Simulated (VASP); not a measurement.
# AlNi under strain, part 3 of 5

How does the pressure of AlNi answer to a change of volume? The bands are shown for each cell. All runs use PBEsol. Left out of this account: 1 further run (self-consistent run: a reference on another mesh). The start is a cell from a database of measured crystal structures.

VASP 6.6.1; PBEsol, spin-polarised from a ferromagnetic start (one magnetic atom a cell); plane waves and PAW (Al, Ni).

So far, pressure (GPa): step 2 (bands, cell as listed) -3.55; step 3 (cell volume +4.0 %) -9.24.

The database entry behind the starting cell differs from later determinations by our own check (about 0.2 % short), so it need not match the best structure at ambient conditions.

## Step 4: Bands, volume times 1.08

The cell is expanded evenly, with fractional positions held.

The input, INCAR:

```
SYSTEM = AlNi
PREC = Accurate
ENCUT = 400
EDIFF = 1E-06
NELM = 100
ISMEAR = -1
SIGMA = 0.05
LREAL = .FALSE.
ALGO = Normal
GGA = PS
NBANDS = 20
ISPIN = 2
MAGMOM = 0 1
LASPH = .TRUE.
LMAXMIX = 4
LORBIT = 11
LWAVE = .FALSE.
LCHARG = .FALSE.
KPAR = 2
```

The input, POSCAR:

```
AlNi
1.0
    2.9558644214      0.0000000000      0.0000000000
    0.0000000000      2.9558644214      0.0000000000
    0.0000000000      0.0000000000      2.9558644214
Al Ni
1 1
Direct
    0.0000000000      0.0000000000      0.0000000000
    0.5000000000      0.5000000000      0.5000000000
```

The input, KPOINTS:

```
Automatic mesh
0
Gamma
13 13 13
0 0 0
```

The input, KPOINTS_OPT:

```
Line mode
16
Line-mode
Reciprocal
  0.00000000   0.00000000   0.00000000 GAMMA
  0.00000000   0.50000000   0.00000000 X

  0.00000000   0.50000000   0.00000000 X
  0.50000000   0.50000000   0.00000000 M

  0.50000000   0.50000000   0.00000000 M
  0.00000000   0.00000000   0.00000000 GAMMA

  0.00000000   0.00000000   0.00000000 GAMMA
  0.50000000   0.50000000   0.50000000 R

  0.50000000   0.50000000   0.50000000 R
  0.00000000   0.50000000   0.00000000 X

  0.50000000   0.50000000   0.00000000 M
  0.50000000   0.50000000   0.50000000 R
```

Potentials, in the order of the species: Al and Ni (PBE family, release 64).

Launch:

```
$ mpirun -np 2 vasp_std
```

The log of the run:

```text
[... set-up lines as in an earlier step ...]
 entering main loop
       N       E                     dE             d eps       ncg     rms          rms(c)
DAV:   1     0.413634713885E+02    0.41363E+02   -0.41842E+03  6944   0.569E+02
DAV:   2    -0.103246306152E+02   -0.51688E+02   -0.44767E+02  7148   0.133E+02
DAV:   3    -0.129449069583E+02   -0.26203E+01   -0.25621E+01  8052   0.316E+01
DAV:   4    -0.129758203288E+02   -0.30913E-01   -0.30891E-01  7760   0.308E+00
DAV:   5    -0.129764838590E+02   -0.66353E-03   -0.66349E-03  7976   0.487E-01    0.127E+01
DAV:   6    -0.158370093058E+02   -0.28605E+01   -0.48816E+01  7920   0.723E+01    0.187E+01
DAV:   7    -0.115336324732E+02    0.43034E+01   -0.13806E+01  7708   0.418E+01    0.210E+00
DAV:   8    -0.114987062504E+02    0.34926E-01   -0.41556E-01  9288   0.560E+00    0.106E+00
DAV:   9    -0.114846058254E+02    0.14100E-01   -0.43748E-02  8228   0.166E+00    0.632E-01
DAV:  10    -0.114853751372E+02   -0.76931E-03   -0.14891E-03  9284   0.312E-01    0.210E-01
DAV:  11    -0.114853046618E+02    0.70475E-04   -0.21908E-03  9060   0.330E-01    0.115E-01
DAV:  12    -0.114854005888E+02   -0.95927E-04   -0.32180E-04  8976   0.133E-01    0.365E-02
DAV:  13    -0.114853965058E+02    0.40830E-05   -0.91346E-06  9100   0.296E-02    0.143E-02
DAV:  14    -0.114853966408E+02   -0.13500E-06   -0.14912E-06  4788   0.127E-02
   1 F= -.11485397E+02 E0= -.11482443E+02  d E =-.590667E-02  mag=    -0.0001
 Start KPOINTS_OPT (optional k-point list driver)
k-point batch [1-84\96]
       N       E                     dE             ncg
DAV:   1     0.107615424260E+05   -0.17776E+05     6960
DAV:   2     0.650479519436E+04   -0.42567E+04     7148
DAV:   3     0.628935361713E+04   -0.21544E+03     8188
DAV:   4     0.628678814069E+04   -0.25655E+01     7984
DAV:   5     0.628673201784E+04   -0.56123E-01     8196
DAV:   6     0.628672993094E+04   -0.20869E-02     8732
DAV:   7     0.628672986302E+04   -0.67919E-04     8200
DAV:   8     0.628672986061E+04   -0.24042E-05     6468
DAV:   9     0.628672986026E+04   -0.35383E-06     5284
k-point batch [85-96\96]
       N       E                     dE             ncg
DAV:   1     0.286536306590E+05   -0.50007E+04     1008
DAV:   2     0.280790113814E+05   -0.57462E+03     1000
DAV:   3     0.280506251193E+05   -0.28386E+02     1284
DAV:   4     0.280502933562E+05   -0.33176E+00     1188
DAV:   5     0.280502859816E+05   -0.73745E-02     1244
DAV:   6     0.280502856863E+05   -0.29531E-03     1272
DAV:   7     0.280502856753E+05   -0.11056E-04     1224
DAV:   8     0.280502856748E+05   -0.46611E-06      976
```

It took 49 s on 2 MPI ranks of AMD EPYC 7R43, shared host; peak memory 0.3 GiB.

From OUTCAR (step 4):

```text
  LATTYP: Found a simple cubic cell.
 ALAT       =     2.9558644214

The static configuration has the point symmetry O_h .

 Found     84 irreducible k-points:

   ENCUT  =  400.0 eV  29.40 Ry    5.42 a.u.   4.82  4.82  4.82*2*pi/ulx,y,z

   NELECT =      13.0000    total number of electrons

 E-fermi :   8.9050

 spin component 1
 k-point     1 :       0.0000    0.0000    0.0000
  band No.  band energies     occupation
    ...
      2       6.0344      1.00000
      3       6.0344      1.00000
      4       7.5290      1.00000
      5       7.5290      1.00000
      6       7.5290      1.00000
      7      14.1019      0.00000
      8      14.1019      0.00000
      9      14.1019      0.00000
     10      16.8229      0.00000
     11      16.8229      0.00000
    ...

 k-point     2 :       0.0769    0.0000    0.0000
  band No.  band energies     occupation
    ...
      2       6.0250      1.00000
      3       6.0571      1.00000
      4       7.4863      1.00000
      5       7.4863      1.00000
      6       7.5334      1.00000
      7      13.0732      0.00000
      8      14.2379      0.00000
      9      14.2379      0.00000
     10      16.8355      0.00000
     11      17.7169      0.00000
    ...

 k-point     3 :       0.1538    0.0000    0.0000
  band No.  band energies     occupation
    ...
      2       5.9637      1.00000
      3       6.1208      1.00000
      4       7.3728      1.00000
      5       7.3728      1.00000
      6       7.5458      1.00000
      7      11.4226      0.00000
      8      14.6323      0.00000
      9      14.6323      0.00000
     10      16.8725      0.00000
     11      18.8786      0.00000
    ...

 k-point     4 :       0.2308    0.0000    0.0000
  band No.  band energies     occupation
    ...
      2       5.7360      1.00000
      3       6.2124      1.00000
      4       7.2235      1.00000
      5       7.2235      1.00000
      6       7.5631      1.00000
      7       9.9530      0.00000
      8      15.2528      0.00000
      9      15.2528      0.00000
     10      16.9307      0.00000
     11      19.7080      0.00000
    ...

  Total       -2.2237681     -2.2237681     -2.2237681     -0.0000000     -0.0000000      0.0000000
  in kB     -137.9578890   -137.9578890   -137.9578890     -0.0000000     -0.0000000      0.0000000
  external PRESSURE =    -137.9578890 kB  Pullay stress =       0.0000000 kB

  energy-cutoff  :      400.00
  volume of cell :       25.83
      direct lattice vectors                 reciprocal lattice vectors
     2.955864421  0.000000000  0.000000000     0.338310510  0.000000000  0.000000000
     0.000000000  2.955864421  0.000000000     0.000000000  0.338310510  0.000000000
     0.000000000  0.000000000  2.955864421     0.000000000  0.000000000  0.338310510

 POSITION                                       TOTAL-FORCE (eV/Angst)
 -----------------------------------------------------------------------------------
      0.00000      0.00000      0.00000         0.000000      0.000000      0.000000
      1.47793      1.47793      1.47793         0.000000      0.000000      0.000000
 -----------------------------------------------------------------------------------
    total drift:                               -0.000000      0.000000      0.000000

  FREE ENERGIE OF THE ION-ELECTRON SYSTEM (eV)
  ---------------------------------------------------
  free  energy   TOTEN  =       -11.4853966408 eV

  energy  without entropy=      -11.4794899702  energy(sigma->0) =      -11.48244331

 total charge
# of ion       s       p       d       tot
------------------------------------------
    1        0.377   0.381   0.000   0.757
    2        0.450   0.457   8.441   9.349
--------------------------------------------------
tot          0.827   0.838   8.441  10.106

 magnetization (x)
# of ion       s       p       d       tot
------------------------------------------
    1        0.000  -0.000   0.000  -0.000
    2        0.000  -0.000   0.000   0.000
--------------------------------------------------
tot          0.000  -0.000   0.000   0.000

[... 4 parts as in an earlier step ...]

[... 10 further parts left out ...]
```

Numbers from this step:

- free energy (TOTEN): -11.49 eV
- energy at zero smearing: -11.48 eV
- Fermi energy: 8.905 eV
- pressure: -13.80 GPa

Both spin channels agree. The electronic bands at the labelled points (eV, zero at the Fermi level; # counts the bands kept):

| point | #3 | #4 | #5 | #6 | #7 | #8 | #9 | #10 |
| --- | --- | --- | --- | --- | --- | --- | --- | --- |
| Γ | -2.87 | -1.38 | -1.38 | -1.38 | 5.20 | 5.20 | 5.20 | 7.92 |
| 0.47 of the way | -2.69 | -1.69 | -1.69 | -1.34 | 1.01 | 6.37 | 6.37 | 8.03 |
| X | -2.45 | -2.01 | -2.01 | -1.30 | -0.59 | 8.22 | 9.64 | 9.64 |
| 0.47 of the way | -2.30 | -2.22 | -1.94 | -1.56 | -0.61 | 4.74 | 5.00 | 10.58 |
| M | -2.65 | -2.65 | -1.85 | -1.85 | -0.90 | 1.34 | 2.16 | 11.47 |
| 0.47 of the way | -2.82 | -2.06 | -1.72 | -1.63 | 0.76 | 2.27 | 8.09 | 8.09 |
| Γ | -2.87 | -1.38 | -1.38 | -1.38 | 5.20 | 5.20 | 5.20 | 7.92 |
| 0.47 of the way | -2.78 | -2.02 | -1.88 | -1.88 | 2.27 | 2.27 | 3.74 | 10.40 |
| R | -3.71 | -0.88 | -0.88 | 2.06 | 2.06 | 2.06 | 3.09 | 4.17 |
| 0.47 of the way | -2.98 | -1.90 | -1.88 | -0.96 | -0.49 | 4.88 | 4.90 | 5.18 |
| X | -2.45 | -2.01 | -2.01 | -1.30 | -0.59 | 8.22 | 9.64 | 9.64 |
| jump to M | -2.65 | -2.65 | -1.85 | -1.85 | -0.90 | 1.34 | 2.16 | 11.47 |
| 0.47 of the way | -3.34 | -2.21 | -0.89 | -0.40 | -0.40 | 1.50 | 2.33 | 7.53 |
| R | -3.71 | -0.88 | -0.88 | 2.06 | 2.06 | 2.06 | 3.09 | 4.17 |

Of the projections kept (Al, Ni), the largest for each band there; the rest of the weight can lie on other orbitals:

| point | #3 | #4 | #5 | #6 | #7 | #8 | #9 | #10 |
| --- | --- | --- | --- | --- | --- | --- | --- | --- |
| Γ | Ni 1.00 | Ni 1.00 | Ni 1.00 | Ni 1.00 | Al 0.52 | Al 0.52 | Al 0.52 | Ni 1.00 |
| X | Ni 1.00 | Ni 0.98 | Ni 0.98 | Ni 1.00 | Ni 0.99 | - | Ni 1.00 | Ni 1.00 |
| M | Ni 0.58 | Ni 0.58 | Ni 1.00 | Ni 1.00 | Ni 1.00 | Ni 1.00 | Ni 0.73 | Al 1.00 |
| Γ | Ni 1.00 | Ni 1.00 | Ni 1.00 | Ni 1.00 | Al 0.52 | Al 0.52 | Al 0.52 | Ni 1.00 |
| R | Ni 0.90 | Ni 1.00 | Ni 1.00 | Ni 1.00 | Ni 1.00 | Ni 1.00 | Al 1.00 | Ni 0.68 |
| X | Ni 1.00 | Ni 0.98 | Ni 0.98 | Ni 1.00 | Ni 0.99 | - | Ni 1.00 | Ni 1.00 |

 The pressure is -13.80 GPa.

Between step 2 and this run (cell volume +8.0 %) the value for the pressure moves from -3.55 GPa to -13.8 GPa.

## Step 5: Bands, sheared, principal strains -1.4, -0.4, +1.8 %

The cell is sheared at fixed volume, which lowers its symmetry.

INCAR is that of step 4.

The input, POSCAR:

```
AlNi
1.0
    2.8812710000      0.0219930000     -0.0290550000
    0.0219930000      2.9004830000     -0.0228470000
   -0.0290550000     -0.0228470000      2.8620140000
Al Ni
1 1
Direct
    0.0000000000      0.0000000000      0.0000000000
    0.5000000000      0.5000000000      0.5000000000
```

KPOINTS is that of step 4.

The input, KPOINTS_OPT:

```
Line mode
16
Line-mode
Reciprocal
 -0.50000000   0.00000000   0.00000000 X
  0.00000000   0.00000000   0.00000000 GAMMA

  0.00000000   0.00000000   0.00000000 GAMMA
  0.00000000  -0.50000000   0.00000000 Y

 -0.50000000  -0.50000000   0.00000000 L
  0.00000000   0.00000000   0.00000000 GAMMA

  0.00000000   0.00000000   0.00000000 GAMMA
  0.00000000   0.00000000   0.50000000 Z

 -0.50000000   0.00000000   0.50000000 N
  0.00000000   0.00000000   0.00000000 GAMMA

  0.00000000   0.00000000   0.00000000 GAMMA
  0.00000000  -0.50000000   0.50000000 M

 -0.50000000  -0.50000000   0.50000000 R
  0.00000000   0.00000000   0.00000000 GAMMA
```

Launch:

```
$ mpirun -np 2 vasp_std
```

The log of the run:

```text
[... set-up lines as in an earlier step ...]
 entering main loop
       N       E                     dE             d eps       ncg     rms          rms(c)
DAV:   1     0.410274584050E+02    0.41027E+02   -0.42306E+03 92288   0.579E+02
DAV:   2    -0.105830856940E+02   -0.51611E+02   -0.44933E+02 94256   0.136E+02
DAV:   3    -0.131254426958E+02   -0.25424E+01   -0.24867E+01103604   0.312E+01
DAV:   4    -0.131543811483E+02   -0.28938E-01   -0.28918E-01102024   0.301E+00
DAV:   5    -0.131549741641E+02   -0.59302E-03   -0.59298E-03103888   0.462E-01    0.132E+01
DAV:   6    -0.155661843780E+02   -0.24112E+01   -0.45707E+01105088   0.724E+01    0.176E+01
DAV:   7    -0.116167056018E+02    0.39495E+01   -0.13310E+01101980   0.419E+01    0.178E+00
DAV:   8    -0.115953050462E+02    0.21401E-01   -0.31585E-01119576   0.498E+00    0.106E+00
DAV:   9    -0.115806201780E+02    0.14685E-01   -0.34847E-02110984   0.160E+00    0.572E-01
DAV:  10    -0.115808978440E+02   -0.27767E-03   -0.10655E-03127588   0.266E-01    0.179E-01
DAV:  11    -0.115807926351E+02    0.10521E-03   -0.95611E-04119928   0.228E-01    0.850E-02
DAV:  12    -0.115808386256E+02   -0.45991E-04   -0.13541E-04119292   0.891E-02    0.424E-02
DAV:  13    -0.115808336970E+02    0.49286E-05   -0.11940E-05121248   0.365E-02    0.136E-02
DAV:  14    -0.115808332881E+02    0.40894E-06   -0.18631E-06 63576   0.141E-02
   1 F= -.11580833E+02 E0= -.11578246E+02  d E =-.517374E-02  mag=    -0.0001
 Start KPOINTS_OPT (optional k-point list driver)
k-point batch [1-112\112]
       N       E                     dE             ncg
DAV:   1     0.309272114709E+05   -0.10918E+05     9364
DAV:   2     0.249585403231E+05   -0.59687E+04     9544
DAV:   3     0.246498826368E+05   -0.30866E+03    10728
DAV:   4     0.246462713716E+05   -0.36113E+01    10928
DAV:   5     0.246461964197E+05   -0.74952E-01    10792
DAV:   6     0.246461938273E+05   -0.25924E-02    11968
DAV:   7     0.246461937450E+05   -0.82350E-04    10792
DAV:   8     0.246461937424E+05   -0.25931E-05     8492
DAV:   9     0.246461937419E+05   -0.45088E-06     6788
```

It took 6.2 min on 2 MPI ranks; peak memory 1.7 GiB.

From OUTCAR (step 5):

```text
   k-points           NKPTS =   1099   k-points in BZ     NKDIM =   1099   number of bands    NBANDS=     20

   ENCUT  =  400.0 eV  29.40 Ry    5.42 a.u.   4.70  4.73  4.67*2*pi/ulx,y,z

   NELECT =      13.0000    total number of electrons

 E-fermi :   9.8852

 spin component 1
 k-point     1 :       0.0000    0.0000    0.0000
  band No.  band energies     occupation
    ...
      2       6.6554      1.00000
      3       6.6685      1.00000
      4       8.3167      1.00000
      5       8.3476      1.00000
      6       8.3994      1.00000
      7      15.1469      0.00000
      8      15.3865      0.00000
      9      15.6663      0.00000
     10      17.9991      0.00000
     11      18.0956      0.00000
    ...

 k-point     2 :       0.0769   -0.0000    0.0000
  band No.  band energies     occupation
    ...
      2       6.6529      1.00000
      3       6.6882      1.00000
      4       8.2738      1.00000
      5       8.3213      1.00000
      6       8.3791      1.00000
      7      14.3032      0.00000
      8      15.3016      0.00000
      9      15.7897      0.00000
     10      18.0470      0.00000
     11      19.0343      0.00000
    ...

  Total       -0.5159002     -0.6072058     -0.4038685     -0.2703665      0.2807312      0.3616239
  in kB      -34.5657909    -40.6833481    -27.0595596    -18.1148041     18.8092491     24.2291380
  external PRESSURE =     -34.1028995 kB  Pullay stress =       0.0000000 kB

 POSITION                                       TOTAL-FORCE (eV/Angst)
 -----------------------------------------------------------------------------------
      0.00000      0.00000      0.00000        -0.000000      0.000000      0.000000
      1.43710      1.44981      1.40506         0.000000     -0.000000     -0.000000
 -----------------------------------------------------------------------------------
    total drift:                               -0.000000      0.000000      0.000000

  FREE ENERGIE OF THE ION-ELECTRON SYSTEM (eV)
  ---------------------------------------------------
  free  energy   TOTEN  =       -11.5808332881 eV

  energy  without entropy=      -11.5756595508  energy(sigma->0) =      -11.57824642

 magnetization (x)
# of ion       s       p       d       tot
------------------------------------------
    1        0.000   0.000   0.000   0.000
    2        0.000  -0.000   0.000   0.000
--------------------------------------------------
tot          0.000  -0.000   0.000   0.000

[... 1 part as in an earlier step ...]

[... 19 further parts left out ...]
```

The path and its labels are those of the sheared lattice, so a letter need not mean the same point as in the unstrained cell.

This step gave:

| Item | Value |
| --- | --- |
| irreducible k-points | 1099 |
| symmetry operations | 2 |
| free energy (TOTEN) | -11.58 eV |
| energy at zero smearing | -11.58 eV |
| Fermi energy | 9.885 eV |
| pressure | -3.410 GPa |

Both spin channels agree. The electronic bands at the labelled points (eV, zero at the Fermi level; # counts the bands kept):

| point | #3 | #4 | #5 | #6 | #7 | #8 | #9 | #10 |
| --- | --- | --- | --- | --- | --- | --- | --- | --- |
| X | -2.75 | -2.28 | -2.18 | -1.44 | -0.63 | 8.27 | 9.80 | 10.25 |
| 0.53 of the way | -3.02 | -1.91 | -1.84 | -1.49 | 1.12 | 6.51 | 6.98 | 8.22 |
| Γ | -3.22 | -1.57 | -1.54 | -1.49 | 5.26 | 5.50 | 5.78 | 8.11 |
| 0.53 of the way | -2.97 | -1.98 | -1.90 | -1.46 | 0.49 | 7.06 | 7.32 | 8.27 |
| Y | -2.76 | -2.26 | -2.17 | -1.43 | -0.68 | 8.29 | 9.98 | 10.22 |
| jump to L | -3.01 | -2.80 | -2.04 | -2.03 | -1.02 | 1.40 | 2.47 | 12.39 |
| 0.53 of the way | -3.14 | -2.27 | -1.81 | -1.76 | 1.28 | 2.80 | 8.05 | 9.16 |
| Γ | -3.22 | -1.57 | -1.54 | -1.49 | 5.26 | 5.50 | 5.78 | 8.11 |
| 0.47 of the way | -3.02 | -1.91 | -1.85 | -1.51 | 1.23 | 6.52 | 6.76 | 8.20 |
| Z | -2.74 | -2.28 | -2.22 | -1.46 | -0.58 | 8.28 | 9.82 | 10.05 |
| jump to N | -2.96 | -2.67 | -2.10 | -2.08 | -0.99 | 1.52 | 2.60 | 12.08 |
| 0.47 of the way | -3.04 | -2.30 | -1.91 | -1.86 | 0.88 | 2.77 | 8.12 | 8.41 |
| Γ | -3.22 | -1.57 | -1.54 | -1.49 | 5.26 | 5.50 | 5.78 | 8.11 |
| 0.47 of the way | -3.11 | -2.25 | -1.84 | -1.78 | 1.33 | 2.89 | 7.84 | 9.16 |
| M | -2.98 | -2.75 | -2.07 | -2.05 | -1.00 | 1.46 | 2.53 | 12.23 |
| jump to R | -4.06 | -0.99 | -0.96 | 1.72 | 2.08 | 2.15 | 3.79 | 4.25 |
| 0.47 of the way | -3.15 | -2.20 | -2.09 | -2.08 | 2.28 | 2.35 | 4.28 | 9.49 |
| Γ | -3.22 | -1.57 | -1.54 | -1.49 | 5.26 | 5.50 | 5.78 | 8.11 |

Of the projections kept (Al, Ni), the largest for each band there; the rest of the weight can lie on other orbitals:

| point | #3 | #4 | #5 | #6 | #7 | #8 | #9 | #10 |
| --- | --- | --- | --- | --- | --- | --- | --- | --- |
| X | Ni 1.00 | Ni 0.98 | Ni 0.98 | Ni 1.00 | Ni 0.98 | Ni 0.97 | Ni 1.00 | Ni 1.00 |
| Γ | Ni 1.00 | Ni 1.00 | Ni 1.00 | Ni 1.00 | Al 0.50 | Al 0.51 | Al 0.51 | Ni 1.00 |
| Y | Ni 1.00 | Ni 0.98 | Ni 0.98 | Ni 1.00 | Ni 0.98 | Ni 0.99 | Ni 1.00 | Ni 1.00 |
| L | Ni 0.59 | Ni 0.59 | Ni 1.00 | Ni 1.00 | Ni 1.00 | Ni 1.00 | Ni 0.73 | Al 0.99 |
| Γ | Ni 1.00 | Ni 1.00 | Ni 1.00 | Ni 1.00 | Al 0.50 | Al 0.51 | Al 0.51 | Ni 1.00 |
| Z | Ni 1.00 | Ni 0.98 | Ni 0.98 | Ni 1.00 | Ni 0.98 | Ni 0.99 | Ni 1.00 | Ni 1.00 |

 The pressure is -3.41 GPa, and the symmetry operations fall from 48 to 2.

(Part 3 of 5 ends here.)

[Lines on the potential files, build, host, timing and source positions are cut from VASP's logs without a mark.]

[Logs are printed without paths, hosts, clocks, repeated set-up lines and the standing remarks that a program may print on its own settings, such as how far it seeks lower states.]

[Hosts, paths, dates, database ids (printed as entryN), source tags and the programs' standing remarks are cut or masked in the printed files.]

[A measured line is paired with the nearest computed mode of its activity, which favours agreement.]

[In band tables of VASP the shares of atoms and orbitals are scaled to a sum of 1 inside the atoms' spheres.]
